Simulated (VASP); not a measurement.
Write the native input for VASP 6.6.1 that does the following.

| Property | Result |
| --- | --- |
| Task | single point |
| Functional | PBEsol |
| Potentials or basis | VASP PAW PBE potentials, release 64 (La, Tl_d) |
| Cutoff | 520 eV |
| k mesh | 5 × 5 × 5 |
| Occupations | fermi-dirac, width 0.1 eV |
| Spin | no spin polarisation |
| Dipole correction | no |
| Further INCAR settings | ALGO = Normal; EDIFF = 1e-06; NBANDS = 19 |

The structure of LaTl lies in POSCAR:

```
LaTl
1.0
    3.9360000000      0.0000000000      0.0000000000
    0.0000000000      3.9360000000      0.0000000000
    0.0000000000      0.0000000000      3.9360000000
La Tl
1 1
Direct
    0.0000000000      0.0000000000      0.0000000000
    0.5000000000      0.5000000000      0.5000000000
```

The input as run:

INCAR

```
PREC = Accurate
ENCUT = 520
EDIFF = 1E-6
ISMEAR = -1
SIGMA = 0.1
LREAL = F
LASPH = T
NELM = 100
ALGO = Normal
ISIF = 2
LWAVE = F
LCHARG = T
GGA = PS
LELF = T
LVHAR = T
NBANDS = 19
```

KPOINTS

```
Automatic mesh
0
Gamma
  5 5 5
```

Potentials or basis: VASP PAW PBE potentials, release 64 (La, Tl_d).

Run with:

```sh
$ cat potpaw_PBE.64/La/POTCAR potpaw_PBE.64/Tl_d/POTCAR > POTCAR
$ mpirun -np 1 vasp_std > vasp.out
```

It gave:

```
Pressure               : -0.7 GPa
Band gap on the k mesh : none (metal or under the smearing width)
```

Caveat: the PAW data sets were made with another functional, which shifts forces and pressure a little.

Wall time 16 s on 1 thread of Intel(R) Xeon(R) Platinum 8259CL CPU @ 2.50GHz (Skylake/Cascade Lake), on a shared host, peak memory 0.18 GiB.
